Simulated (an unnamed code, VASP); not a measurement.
# Ge (Germanium): VASP beside the unnamed code

Aim: how closely do two programs agree when they are given the same cell, functional and k mesh? The cell is taken from a series of runs on this material, whose earlier steps may have relaxed, scaled, displaced or heated it; both programs get it as it stands.

Main program and level: unnamed code; plane waves, with VASP 6.6.1 beside it; r2SCAN, spin-orbit coupling.

## Step 1: Set-up

The structure is trigonal, space group R-3m (No. 166). Conventional cell: a = 3.930 Å, b = 3.930 Å, c = 9.892 Å, α = 90.00°, β = 90.00°, γ = 120.00°. Ge has 4 Ge at 2.42 to 2.45 Å nearest.

As a file:

```cif
data_structure
_symmetry_space_group_name_H-M 'P 1'
_symmetry_Int_Tables_number 1
_cell_length_a 4.0026
_cell_length_b 4.0026
_cell_length_c 4.0026
_cell_angle_alpha 58.804
_cell_angle_beta 58.804
_cell_angle_gamma 58.804
_cell_volume 44.10
loop_
_atom_site_label
_atom_site_type_symbol
_atom_site_fract_x
_atom_site_fract_y
_atom_site_fract_z
_atom_site_occupancy
Ge1 Ge 0.50113 0.50113 0.50113 1
Ge2 Ge 0.74887 0.74887 0.74887 1
```

## Step 2: VASP: single point, r2SCAN, spin-orbit coupling, pair 1

With cell and atoms fixed, the geometry can't cause a difference; cores, projectors, grids and the points listed under the comparison can.

Lines of VASP's logs that name or quote its potential files are left out.

INCAR reads:

```
SYSTEM = Ge
PREC = Accurate
ENCUT = 450
EDIFF = 1E-06
NELM = 200
ISMEAR = 0
SIGMA = 0.01
LREAL = .FALSE.
ALGO = Normal
METAGGA = R2SCAN
LASPH = .TRUE.
LNONCOLLINEAR = .TRUE.
MAGMOM = 0 0 0 0 0 0
NBANDS = 40
GGA_COMPAT = .FALSE.
LSORBIT = .TRUE.
LORBIT = 11
LWAVE = .FALSE.
LCHARG = .FALSE.
ISIF = 2
EFERMI = MIDGAP
LMIXTAU = .TRUE.
KPAR = 2
```

POSCAR reads:

```
Ge
1.0
    0.0510669667      2.8300094161      2.8300094161
    2.8300094161      0.0510669667      2.8300094161
    2.8300094161      2.8300094161      0.0510669667
Ge
2
Direct
    0.5011323326      0.5011323326      0.5011323326
    0.7488676674      0.7488676674      0.7488676674
```

KPOINTS reads:

```
Automatic mesh
0
Gamma
8 8 8
0 0 0
```

PAW data sets: Ge_d (PBE family, release 64).

Command:

```console
$ mpirun -np 2 vasp_ncl
```

Numbers of over 12 decimals in the logs are rounded to 6 here.

What it wrote:

```text
[banner, memory and clock lines left out]
running    2 mpi-ranks, on    1 nodes
 distrk:  each k-point on    1 cores,    2 groups
 distr:  one band on    1 cores,    1 groups

 POSCAR found type information on POSCAR Ge
 POSCAR found :  1 types and       2 ions
|                                                                             |
|               ----> ADVICE to this user running VASP <----                  |
|                                                                             |
|     You enforced a specific xc type in the INCAR file but a different       |
|     [... a line on the potential file left out ...]
|     I HOPE YOU KNOW WHAT YOU ARE DOING!                                     |
|                                                                             |

 LDA part: xc-table for (None), standard interpolation
 POSCAR, INCAR and KPOINTS ok, starting setup
 FFT: planning ... GRIDC
 FFT: planning ... GRID_SOFT
 FFT: planning ... GRID
 WAVECAR not read
 entering main loop
       N       E                     dE             d eps       ncg     rms          rms(c)
DAV:   1     0.238375950717E+03    0.23838E+03   -0.12905E+04  6496   0.372E+03
DAV:   2     0.168019476987E+02   -0.22157E+03   -0.21225E+03  5200   0.833E+02
DAV:   3    -0.277310397499E+02   -0.44533E+02   -0.44005E+02  5880   0.197E+02
DAV:   4    -0.303620179294E+02   -0.26310E+01   -0.26276E+01  5968   0.566E+01
DAV:   5    -0.304167926952E+02   -0.54775E-01   -0.54772E-01  5744   0.923E+00    0.350E+00
DAV:   6    -0.277321599130E+02    0.26846E+01   -0.34743E-01  5944   0.102E+01    0.202E+00
DAV:   7    -0.275813742630E+02    0.15079E+00   -0.29001E-01  6768   0.842E+00    0.417E-01
DAV:   8    -0.277313497679E+02   -0.14998E+00   -0.12204E-01  5584   0.477E+00    0.137E-01
DAV:   9    -0.277228198623E+02    0.85299E-02   -0.59581E-03  5736   0.895E-01    0.114E-01
DAV:  10    -0.277240342570E+02   -0.12144E-02   -0.19553E-03  6600   0.788E-01    0.513E-02
DAV:  11    -0.277244581281E+02   -0.42387E-03   -0.17771E-03  5640   0.535E-01    0.203E-02
DAV:  12    -0.277254583462E+02   -0.10002E-02   -0.32496E-04  5440   0.213E-01    0.139E-02
DAV:  13    -0.277253632215E+02    0.95125E-04   -0.33239E-05  5744   0.468E-02    0.109E-02
DAV:  14    -0.277254673383E+02   -0.10412E-03   -0.17365E-05  5880   0.652E-02    0.211E-03
DAV:  15    -0.277254856749E+02   -0.18337E-04   -0.66389E-06  4632   0.221E-02    0.136E-03
DAV:  16    -0.277254969278E+02   -0.11253E-04   -0.22272E-06  4352   0.156E-02    0.792E-04
DAV:  17    -0.277254977294E+02   -0.80167E-06   -0.26967E-07  4200   0.624E-03
   1 F= -.27725498E+02 E0= -.27725498E+02  d E =-.735791E-65  mag=    -0.0000     0.0000    -0.0000
```

OUTCAR, selected parts (step 2):

```text
ion  position               nearest neighbor table
   1  0.501  0.501  0.501-   2 2.42   2 2.42   2 2.42   2 2.45
   2  0.749  0.749  0.749-   1 2.42   1 2.42   1 2.42   1 2.45

  LATTYP: Found a trigonal (rhomboedric) cell.
 ALAT       =     4.0025634818
 COS(alpha) =     0.5179604767

 Subroutine GETGRP returns: Found 12 space group operations
 (whereof  6 operations were pure point group operations)

The static configuration has the point symmetry C_3v.
 The point group associated with its full space group is D_3d.

 Found     65 irreducible k-points:

   k-points           NKPTS =     65   k-points in BZ     NKDIM =     65   number of bands    NBANDS=     40

   dimension x,y,z NGX =    28 NGY =   28 NGZ =   28
   dimension x,y,z NGXF=    56 NGYF=   56 NGZF=   56

   ENCUT  =  450.0 eV  33.07 Ry    5.75 a.u.   6.92  6.92  6.92*2*pi/ulx,y,z

   NELECT =      28.0000    total number of electrons

 k-points in reciprocal lattice and weights: Automatic mesh
   0.00000000  0.00000000  0.00000000       0.002
   0.12500000 -0.00000000 -0.00000000       0.012
   0.25000000 -0.00000000 -0.00000000       0.012
   0.37500000 -0.00000000 -0.00000000       0.012
   0.50000000 -0.00000000 -0.00000000       0.006
   0.12500000  0.12500000  0.00000000       0.012
   0.25000000  0.12500000  0.00000000       0.023
   0.37500000  0.12500000 -0.00000000       0.023
   0.50000000  0.12500000  0.00000000       0.023
[...]
-0.37500000  0.50000000  0.37500000       0.012
   0.50000000  0.50000000  0.50000000       0.002

 average (electrostatic) potential at core
       1 -79.2069       2 -79.2069

 E-fermi :   5.3691

 k-point     1 :       0.0000    0.0000    0.0000
  band No.  band energies     occupation
    ...
     24       4.8114      1.00000
     25       5.1310      1.00000
     26       5.1310      1.00000
     27       5.2508      1.00000
     28       5.2508      1.00000
     29       5.6652      0.00000
     30       5.6652      0.00000
     31       7.6180      0.00000
     32       7.6180      0.00000
     33       7.8601      0.00000
    ...

 k-point     2 :       0.1250   -0.0000   -0.0000
  band No.  band energies     occupation
    ...
     24       2.8048      1.00000
     25       4.5228      1.00000
     26       4.5228      1.00000
     27       4.8027      1.00000
     28       4.8027      1.00000
     29       6.3945      0.00000
     30       6.3945      0.00000
     31       8.1316      0.00000
     32       8.1316      0.00000
     33       8.3950      0.00000
    ...

 k-point     3 :       0.2500   -0.0000   -0.0000
  band No.  band energies     occupation
    ...
     24       0.2399      1.00000
     25       3.9331      1.00000
     26       3.9331      1.00000
     27       4.1828      1.00000
     28       4.1828      1.00000
     29       6.0001      0.00000
     30       6.0001      0.00000
     31       8.8259      0.00000
     32       8.8259      0.00000
     33       9.0481      0.00000
    ...

  Total        0.6563871      0.6563871      0.6563871     -0.3610538     -0.3610538     -0.3610538
  in kB       23.8447545     23.8447545     23.8447545    -13.1160987    -13.1160987    -13.1160987
  external PRESSURE =      23.8447545 kB  Pullay stress =       0.0000000 kB

  energy-cutoff  :      450.00
  volume of cell :       44.10
      direct lattice vectors                 reciprocal lattice vectors
     0.051066967  2.830009416  2.830009416    -0.181533397  0.178315725  0.178315725
     2.830009416  0.051066967  2.830009416     0.178315725 -0.181533397  0.178315725
     2.830009416  2.830009416  0.051066967     0.178315725  0.178315725 -0.181533397

 POSITION                                       TOTAL-FORCE (eV/Angst)
 -----------------------------------------------------------------------------------
      2.86201      2.86201      2.86201         0.003125      0.003125      0.003125
      4.27685      4.27685      4.27685        -0.003125     -0.003125     -0.003125
 -----------------------------------------------------------------------------------
    total drift:                                0.000000      0.000000      0.000000

  FREE ENERGIE OF THE ION-ELECTRON SYSTEM (eV)
  ---------------------------------------------------
  free  energy   TOTEN  =       -27.7254977294 eV

  energy  without entropy=      -27.7254977294  energy(sigma->0) =      -27.72549773

 Spin-Orbit-Coupling matrix elements
 Ion:    1  E_soc:     -0.0173835
 Ion:    2  E_soc:     -0.0173834

 total charge
# of ion       s       p       d       tot
------------------------------------------
    1        1.101   1.322  10.027  12.450
    2        1.101   1.322  10.027  12.450
--------------------------------------------------
tot          2.201   2.643  20.055  24.899

 magnetization (x)
# of ion       s       p       d       tot
------------------------------------------
    1       -0.000   0.000   0.000   0.000
    2       -0.000   0.000   0.000   0.000
--------------------------------------------------
tot         -0.000   0.000   0.000   0.000

 magnetization (y)
# of ion       s       p       d       tot
------------------------------------------
    1        0.000  -0.000  -0.000  -0.000
    2        0.000  -0.000  -0.000  -0.000
--------------------------------------------------
tot          0.000  -0.000  -0.000  -0.000

 magnetization (z)
# of ion       s       p       d       tot
------------------------------------------
    1        0.000   0.000  -0.000   0.000
    2        0.000  -0.000  -0.000  -0.000
--------------------------------------------------
tot          0.000  -0.000  -0.000  -0.000

[... 3 further parts left out ...]
```

The run ends at a pressure of 2.38 GPa, with forces up to 0.0054 eV/Å.

[end of part 1 of 4]

[Lines on the potential files, build, host, timing and source positions are cut from VASP's logs without a mark.]

[Logs are printed without paths, hosts, clocks, repeated set-up lines and the standing remarks that a program may print on its own settings, such as how far it seeks lower states.]

[Hosts, paths, dates, database ids (printed as entryN), source tags and the programs' standing remarks are cut or masked in the printed files.]

[VASP runs that did not converge can be left out without a line of their own.]
